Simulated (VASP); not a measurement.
InCo3N under changes of volume

One of the cells (11.435 Å³/atom); the others are scaled copies at fixed shape and fractional positions:

```
CELL_PARAMETERS angstrom
3.85245 0.00000 0.00000
0.00000 3.85245 0.00000
0.00000 0.00000 3.85245
ATOMIC_POSITIONS crystal
In 0.00000 0.00000 0.00000
Co 0.00000 0.50000 0.50000
Co 0.50000 0.00000 0.50000
Co 0.50000 0.50000 0.00000
N 0.50000 0.50000 0.50000
```

The cell comes from a database or a generator and needn't be the stable form of this composition.

* Program: VASP 6.6.1
* Functional: PBE
* Potentials or basis: VASP PAW PBE potentials, release 64 (In_d, Co, N)
* Cutoff: 520 eV
* k mesh: 7 × 7 × 7
* Occupations: fermi-dirac, width 0.05 eV
* Spin: collinear spin, ferromagnetic start
* Starting moments: [0.0, 2.0, 2.0, 2.0, 0.0] μB

```csv
volume (Å³/atom),energy over the lowest point (meV/atom),pressure (GPa),moment (μB per cell)
10.538,?,?,?
10.762,24.27,12.8,2.64
10.987,9.79,7.8,2.71
11.435,0.00,-0.7,2.85
11.659,3.38,-4.3,2.91
11.884,11.55,-7.5,2.96
```

What does the run at 10.538 Å³/atom give?

Energy over the lowest point 46.29 meV/atom; pressure 18.5 GPa; moment 2.57 μB per cell.

Worked out: A Birch-Murnaghan fit of order 3 (a polynomial in V^(-2/3)) to the other rows has its minimum at 11.40 Å³/atom with B0 = V·E''(V) = 196 GPa and B' = 4.4. It gives 46.02 meV/atom at 10.538 Å³/atom, against the run's 46.29, and -dE/dV = 18.4 GPa, against 18.5. A parabola through the other rows of the moment, of slope 0.376 μB per Å³/atom there, extrapolates to 2.56 μB, against the run's 2.57.

Energies are extrapolated to zero smearing.

Time and hardware: 6 timed runs behind this (PBE equation of state; inputs of 5 atoms) took 58 s to 1.8 min of wall time each (median 89 s), on one MPI rank of Intel Xeon Platinum 8559C (Emerald Rapids). Launch command: `mpirun -np 1 vasp_std > vasp.out`. The hosts were shared with other jobs.
